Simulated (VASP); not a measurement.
# CrAgSe2 (R3m) in VASP: single point with PBE

Aim: the single point of CrAgSe2 with PBE.

Everything below comes from runs of VASP 6.6.1. Logs are shortened: lines on timing, memory, paths and dates and some standing lists are left out, and cuts for length are marked.

## Step 1: Starting point

The structure is trigonal, space group R3m (No. 160). The conventional cell has a = 3.735 Å, b = 3.735 Å, c = 21.052 Å, α = 90.00°, β = 90.00°, γ = 120.00°. Cr (site symmetry 3m) has 6 Se at 2.52 to 2.58 Å as nearest neighbours. Around Ag (site symmetry 3m) lie 4 Se at 2.53 to 2.78 Å. Around Se (site symmetry 3m) lie 3 Cr at 2.52 Å and 1 Ag at 2.53 Å. Around Se (site symmetry 3m) lie 3 Cr at 2.58 Å and 3 Ag at 2.78 Å.

The cell is a database's computed one.

## Step 2: Single point, PBE, collinear spin, typed start

INCAR reads:

```
SYSTEM = CrAgSe2
PREC = Accurate
ENCUT = 520
EDIFF = 1E-7
ISMEAR = 0
SIGMA = 0.1
LREAL = .False.
LASPH = .True.
NELM = 150
ALGO = Normal
ISIF = 2
LWAVE = .False.
LCHARG = .True.
ISPIN = 2
MAGMOM = 3 0 0 0
LORBIT = 11
LMAXMIX = 4
GGA = PE
LELF = .True.
LVHAR = .True.
NBANDS = 30
```

KPOINTS reads:

```
Automatic mesh
0
Gamma
  6 6 6
  0 0 0
```

POSCAR reads:

```
CrAgSe2
1.0
    1.8675390000      1.0782240000      7.0174520000
   -1.8675390000      1.0782240000      7.0174520000
    0.0000000000     -2.1564480000      7.0174520000
Cr Ag Se
1 1 2
Direct
    0.0001170000      0.0001170000      0.0001170000
    0.8491730000      0.8491730000      0.8491730000
    0.7291090000      0.7291090000      0.7291090000
    0.2658010000      0.2658010000      0.2658010000
```

Potentials or basis: VASP PAW PBE potentials, release 64 (Cr_pv, Ag, Se).

Started as:

```console
> cat potpaw_PBE.64/Cr_pv/POTCAR potpaw_PBE.64/Ag/POTCAR potpaw_PBE.64/Se/POTCAR > POTCAR
> mpirun -np 1 vasp_std > vasp.out
```

OUTCAR:

```text
SYSTEM = CrAgSe2
   PREC = Accurate
   ENCUT = 520
   EDIFF = 1E-7
   ISMEAR = 0
   LREAL = .False.
   LASPH = .True.
   NELM = 150
   ISIF = 2
   ISPIN = 2
   LORBIT = 11
   GGA = PE

 ion  position               nearest neighbor table
   1  0.000  0.000  0.000-   3 2.52   3 2.52   3 2.52   4 2.58   4 2.58   4 2.58   2 3.18
   2  0.849  0.849  0.849-   3 2.53   4 2.78   4 2.78   4 2.78   1 3.18
   3  0.729  0.729  0.729-   1 2.52   1 2.52   1 2.52   2 2.53
   4  0.266  0.266  0.266-   1 2.58   1 2.58   1 2.58   2 2.78   2 2.78   2 2.78

  LATTYP: Found a trigonal (rhomboedric) cell.
 ALAT       =     7.3413146972
 COS(alpha) =     0.8705739571

  Lattice vectors:

 A1 = (   1.8675390000,   1.0782240000,   7.0174520000)
 A2 = (  -1.8675390000,   1.0782240000,   7.0174520000)
 A3 = (   0.0000000000,  -2.1564480000,   7.0174520000)

Analysis of symmetry for initial positions (statically):
=====================================================================
 Subroutine PRICEL returns:
 Original cell was already a primitive cell.

 Routine SETGRP: Setting up the symmetry group for a
 trigonal (rhombohedral) supercell.

 Subroutine GETGRP returns: Found  6 space group operations
 (whereof  6 operations were pure point group operations)
 out of a pool of 12 trial point group operations.

The static configuration has the point symmetry C_3v.

Analysis of symmetry for dynamics (positions and initial velocities):
=====================================================================
 Subroutine PRICEL returns:
 Original cell was already a primitive cell.

 Routine SETGRP: Setting up the symmetry group for a
 trigonal (rhombohedral) supercell.

 Subroutine GETGRP returns: Found  6 space group operations
 (whereof  6 operations were pure point group operations)
 out of a pool of 12 trial point group operations.

The dynamic configuration has the point symmetry C_3v.

Analysis of structural, dynamic, and magnetic symmetry:
=====================================================================
 Subroutine PRICEL returns:
 Original cell was already a primitive cell.

 Routine SETGRP: Setting up the symmetry group for a
 trigonal (rhombohedral) supercell.

 Subroutine GETGRP returns: Found  6 space group operations
 (whereof  6 operations were pure point group operations)
 out of a pool of 12 trial point group operations.

The overall configuration has the point symmetry C_3v.

 Subroutine INISYM returns: Found  6 space group operations
 (whereof  6 operations are pure point group operations),
 and found     1 'primitive' translations

----------------------------------------------------------------------------------------

                                     Primitive cell

  volume of cell :      84.7831

  direct lattice vectors                    reciprocal lattice vectors
     1.867539000  1.078224000  7.017452000     0.267732026  0.154575178  0.047500622
    -1.867539000  1.078224000  7.017452000    -0.267732026  0.154575178  0.047500622
     0.000000000 -2.156448000  7.017452000     0.000000000 -0.309150356  0.047500622

  length of vectors
     7.341314697  7.341314697  7.341314634     0.312778248  0.312778248  0.312778279

  position of ions in fractional coordinates (direct lattice)
     0.000117000  0.000117000  0.000117000
     0.849173000  0.849173000  0.849173000
     0.729109000  0.729109000  0.729109000
     0.265801000  0.265801000  0.265801000

  ion indices of the primitive-cell ions
   primitive index   ion index
                 1           1
                 2           2
                 3           3
                 4           4

----------------------------------------------------------------------------------------

 KPOINTS: Automatic mesh

Automatic generation of k-mesh.
 Grid dimensions read from file:
 generate k-points for:    6    6    6

 Generating k-lattice:

  Cartesian coordinates                     Fractional coordinates (reciprocal lattice)
     0.044622004  0.025762530  0.007916770     0.166666667 -0.000000000 -0.000000000
    -0.044622004  0.025762530  0.007916770    -0.000000000  0.166666667 -0.000000000
     0.000000000 -0.051525059  0.007916770    -0.000000000 -0.000000000  0.166666667

  Length of vectors
     0.052129708  0.052129708  0.052129713

  Shift w.r.t. Gamma in fractional coordinates (k-lattice)
     0.000000000  0.000000000  0.000000000

 Subroutine IBZKPT returns following result:
 ===========================================

 Found     32 irreducible k-points:

 Following reciprocal coordinates:
            Coordinates               Weight
  0.000000  0.000000  0.000000      1.000000
  0.166667  0.000000 -0.000000      6.000000
  0.333333 -0.000000 -0.000000      6.000000
  0.500000 -0.000000  0.000000      3.000000
  0.166667  0.166667 -0.000000      6.000000
  0.333333  0.166667 -0.000000     12.000000
[... 16 lines left out ...]
  0.500000  0.500000  0.166667      6.000000
 -0.333333  0.500000  0.166667     12.000000
 [... further k-points ...]
   k-points           NKPTS =     32   k-points in BZ     NKDIM =     32   number of bands    NBANDS=     30
   number of dos      NEDOS =    301   number of ions     NIONS =      4
   total plane-waves  NPLWV = 175616
   dimension x,y,z NGX =    56 NGY =   56 NGZ =   56
   dimension x,y,z NGXF=   112 NGYF=  112 NGZF=  112
   ions per type =               1   1   2
   NGX,Y,Z   is equivalent  to a cutoff of  12.68, 12.68, 12.68 a.u.
   NGXF,Y,Z  is equivalent  to a cutoff of  25.36, 25.36, 25.36 a.u.
 SYSTEM =  CrAgSe2
   PREC   = accura    normal or accurate (medium, high low for compatibility)
   ISTART =      0    job   : 0-new  1-cont  2-samecut
   ICHARG =      2    charge: 1-file 2-atom 10-const
   ISPIN  =      2    spin polarized calculation?
   LNONCOLLINEAR =      F non collinear calculations
   LSORBIT =      F    spin-orbit coupling
   LASPH  =      T    aspherical Exc in radial PAW
   ENCUT  =  520.0 eV  38.22 Ry    6.18 a.u.  13.65 13.65 13.65*2*pi/ulx,y,z
   NELM   =    150;   NELMIN=  2; NELMDL= -5     # of ELM steps
   EDIFF  = 0.1E-06   stopping-criterion for ELM
   LREAL  =      F    real-space projection
   EDIFFG = 0.1E-05   stopping-criterion for IOM
   NSW    =      0    number of steps for IOM
   IBRION =     -1    ionic relax: 0-MD 1-quasi-New 2-CG
   NFREE  =      0    steps in history (QN), initial steepest desc. (CG)
   ISIF   =      2    stress and relaxation
   ISYM   =      2    0-nonsym 1-usesym 2-fastsym
   POTIM  = 0.5000    time-step for ionic-motion
   TEBEG  =    0.0;   TEEND  =   0.0 temperature during run
   PSTRESS=    0.0 pullay stress
   NELECT =      35.0000    total number of electrons
   NUPDOWN=      -1.0000    fix difference up-down
   EMIN   =  10.00;   EMAX   =-10.00  energy-range for DOS
   EFERMI =   0.00;   METHOD = LEGACY
   ISMEAR =     0;   SIGMA  =   0.10  broadening in eV -4-tet -1-fermi 0-gaus
   EFERMI_NEDOS =   21; number of points for ismear=-14 and -15
   IALGO  =     38    algorithm
   IMIX   =      4    mixing-type and parameters
     AMIX     =   0.40;   BMIX     =  1.00
     AMIX_MAG =   1.60;   BMIX_MAG =  1.00
  volume/ion in A,a.u.               =      21.20       143.04
  Fermi-wavevector in a.u.,A,eV,Ry     =   1.218974  2.303527 20.216859  1.485897
  Thomas-Fermi vector in A             =   2.354242
   LORBIT       =     11    0 simple, 1 ext, 2 COOP (PROOUT), +10 PAW based schemes
   GGA     = PE    functional components
   LHFCALC =     F    Hartree Fock is set to
   AEXX    =    0.0000 exact exchange contribution
   IVDW    =     0    specifies the selected vdW correction
   LEPSILON=     F    determine dielectric tensor
   LRPA    =     F    only Hartree local field effects (RPA)
 spin polarized calculation
 Gauss-broadening in eV      SIGMA  =   0.10
  energy-cutoff  :      520.00
  volume of cell :       84.78
 maximum number of plane-waves:      2297
 NGX is ok and might be reduce to    56
   NGX = 27   NGY = 27   NGZ = 27

 number of electron      35.0000001 magnetization       3.0000135

 Free energy of the ion-electron system (eV)
  ---------------------------------------------------
  ext. energy  EPLUGINS =         0.00000000
  ---------------------------------------------------
  free energy    TOTEN  =       -20.69085690 eV

  energy without entropy =      -20.69084047  energy(sigma->0) =      -20.69084868

 E-fermi :   5.1194     XC(G=0): -10.1655

 val. band max:        4.9212610973   @ k =   0.0000   0.0000   0.0000
 cond. band min:       5.3331693589   @ k =   0.5000   0.1667   0.1667
 fundamental gap:      0.4119082616
 Fermi energy:         5.1193501441

 spin component 1

 k-point     1 :       0.0000    0.0000    0.0000
  band No.  band energies     occupation
      1     -39.2773      1.00000
      2     -39.2593      1.00000
      3     -39.2593      1.00000
      4      -9.1232      1.00000
      5      -7.8439      1.00000
      6      -0.9864      1.00000
[... 21 lines left out ...]
     28      14.2596      0.00000
     29      14.2596      0.00000

 k-point     2 :       0.1667    0.0000   -0.0000
  band No.  band energies     occupation
      1     -39.2768      1.00000
      2     -39.2624      1.00000
      3     -39.2600      1.00000
      4      -8.8888      1.00000
      5      -7.7703      1.00000
      6      -0.7050      1.00000
[... 21 lines left out ...]
     28      13.2182      0.00000
     29      14.2085      0.00000

 k-point     3 :       0.3333   -0.0000   -0.0000
  band No.  band energies     occupation
      1     -39.2758      1.00000
      2     -39.2686      1.00000
      3     -39.2615      1.00000
      4      -8.3196      1.00000
      5      -7.6458      1.00000
      6      -0.4189      1.00000
[... 638 lines left out ...]
      5      -7.7037      1.00000
      6      -0.7397      1.00000
[... 21 lines left out ...]
     28      14.2255      0.00000
     29      14.8449      0.00000

 k-point    24 :      -0.3333    0.5000    0.1667
  band No.  band energies     occupation
      1     -39.2752      1.00000
      2     -39.2702      1.00000
      3     -39.2639      1.00000
      4      -7.9409      1.00000
      5      -7.6238      1.00000
      6      -0.8788      1.00000
[... 21 lines left out ...]
     28      14.0809      0.00000
     29      14.6130      0.00000

 [... further k-points ...]

 spin component 2

 k-point     1 :       0.0000    0.0000    0.0000
  band No.  band energies     occupation
      1     -36.3137      1.00000
      2     -36.2641      1.00000
      3     -36.2641      1.00000
      4      -9.1192      1.00000
      5      -7.9197      1.00000
      6      -0.7588      1.00000
[... 21 lines left out ...]
     28      14.6968      0.00000
     29      14.6968      0.00000

 k-point     2 :       0.1667    0.0000   -0.0000
  band No.  band energies     occupation
      1     -36.3130      1.00000
      2     -36.2681      1.00000
      3     -36.2651      1.00000
      4      -8.8937      1.00000
      5      -7.8450      1.00000
      6      -0.4892      1.00000
[... 21 lines left out ...]
     28      14.5709      0.00000
     29      14.8506      0.00000

 k-point     3 :       0.3333   -0.0000   -0.0000
  band No.  band energies     occupation
      1     -36.3116      1.00000
      2     -36.2759      1.00000
      3     -36.2669      1.00000
      4      -8.3482      1.00000
      5      -7.7186      1.00000
      6      -0.2397      1.00000
[... 638 lines left out ...]
      5      -7.7756      1.00000
      6      -0.5929      1.00000
[... 21 lines left out ...]
     28      14.8902      0.00000
     29      15.0441      0.00000

 k-point    24 :      -0.3333    0.5000    0.1667
  band No.  band energies     occupation
      1     -36.3109      1.00000
      2     -36.2778      1.00000
      3     -36.2699      1.00000
      4      -7.9837      1.00000
      5      -7.6990      1.00000
      6      -0.7093      1.00000
[... 21 lines left out ...]
     28      14.8571      0.00000
     29      14.9304      0.00000

 [... further k-points ...]

 [bands above 29 left out]

------------------------ aborting loop because EDIFF is reached ----------------------------------------

  FORCE on cell =-STRESS in cart. coord.  units (eV):
  Direction    XX          YY          ZZ          XY          YZ          ZX
  --------------------------------------------------------------------------------------
  -------------------------------------------------------------------------------------
  Total        0.3710989      0.3710988      0.3760745      0.0000000     -0.0000000      0.0000000
  in kB        7.0127910      7.0127892      7.1068161      0.0000000     -0.0000000      0.0000000
  external PRESSURE =       7.0441321 kB  Pullay stress =       0.0000000 kB

 VOLUME and BASIS-vectors are now :
 -----------------------------------------------------------------------------
  energy-cutoff  :      520.00
  volume of cell :       84.78
      direct lattice vectors                 reciprocal lattice vectors
     1.867539000  1.078224000  7.017452000     0.267732026  0.154575178  0.047500622
    -1.867539000  1.078224000  7.017452000    -0.267732026  0.154575178  0.047500622
     0.000000000 -2.156448000  7.017452000     0.000000000 -0.309150356  0.047500622

 POSITION                                       TOTAL-FORCE (eV/Angst)
 -----------------------------------------------------------------------------------
      0.00000      0.00000      0.00246         0.000000      0.000000     -0.045628
      0.00000      0.00000     17.87709         0.000000      0.000000      0.054038
      0.00000      0.00000     15.34946         0.000000      0.000000     -0.132243
      0.00000      0.00000      5.59574         0.000000     -0.000000      0.123833
 -----------------------------------------------------------------------------------
    total drift:                               -0.000000     -0.000001      0.000692

  FREE ENERGIE OF THE ION-ELECTRON SYSTEM (eV)
  ---------------------------------------------------
  free  energy   TOTEN  =       -20.6908568967 eV

  energy  without entropy=      -20.6908404706  energy(sigma->0) =      -20.69084868

 total charge

# of ion       s       p       d       tot
------------------------------------------
    1        0.266   6.239   4.076  10.582
    2        0.326   0.219   9.253   9.798
    3        1.444   2.387   0.042   3.873
    4        1.448   2.374   0.041   3.864
--------------------------------------------------
tot          3.484  11.220  13.413  28.116

 magnetization (x)

# of ion       s       p       d       tot
------------------------------------------
    1        0.043   0.036   2.898   2.978
    2        0.007   0.001  -0.007   0.000
    3       -0.005  -0.108   0.011  -0.102
    4       -0.001  -0.066   0.008  -0.059
--------------------------------------------------
tot          0.044  -0.138   2.910   2.816
```

Wall time 11 min (1 thread of Intel Xeon Platinum 8488C (Sapphire Rapids), shared host); peak memory 0.61 GiB.

What came out:

| Item | Value |
| --- | --- |
| Free energy | -20.6909 eV |
| Pressure | 0.7 GPa |
| Largest force | 0.132 eV/Å |
| Band gap on the k mesh | 0.41 eV, indirect (least direct gap 0.92 eV) |
| Net moment | 3.00 μB per cell |
| Site moments | Cr +2.98; Ag +0.00; Se -0.10, -0.06 μB |
| Valence electrons inside the program's atomic spheres | Cr 10.58; Ag 9.80; Se 3.87, 3.86 |

Forces on the atoms (eV/Å):
```
Cr   0.000  0.000 -0.046
Ag   0.000  0.000  0.054
Se   0.000  0.000 -0.132
Se   0.000  0.000  0.124
```

Levels at points of the mesh, in eV from the valence-band top:
Spin up:
| k point | band 16 | band 17 | band 18 | band 19 | band 20 | band 21 | band 22 | band 23 |
| --- | --- | --- | --- | --- | --- | --- | --- | --- |
| (0.00, 0.00, 0.00) | -1.26 | -0.87 | 0.00 | 0.00 | 1.51 | 2.04 | 2.04 | 4.89 |
| (0.50, 0.00, 0.00) | -1.49 | -1.38 | -1.10 | -0.96 | 0.96 | 1.61 | 4.02 | 4.77 |
| (0.50, 0.50, 0.00) | -1.70 | -1.25 | -1.11 | -0.99 | 1.67 | 2.09 | 2.43 | 3.02 |
| (0.50, 0.50, 0.50) | -1.42 | -0.61 | -0.34 | -0.34 | 2.24 | 2.24 | 3.73 | 4.46 |
Spin down:
```csv
k point,band 13,band 14,band 15,band 16,band 17,band 18,band 19,band 20
"(0.00, 0.00, 0.00)",-2.40,-0.96,-0.05,-0.05,1.17,1.33,1.33,2.09
"(0.50, 0.00, 0.00)",-2.38,-2.32,-2.01,-1.44,1.01,1.98,2.04,2.54
"(0.50, 0.50, 0.00)",-2.17,-2.09,-1.75,-1.56,0.73,2.02,2.12,2.86
"(0.50, 0.50, 0.50)",-2.15,-2.15,-0.40,-0.40,1.33,1.33,1.93,3.40
```

Caveat: a cell with one magnetic atom can't hold antiferromagnetic order, which such compounds often take. A k mesh can miss the band edges.
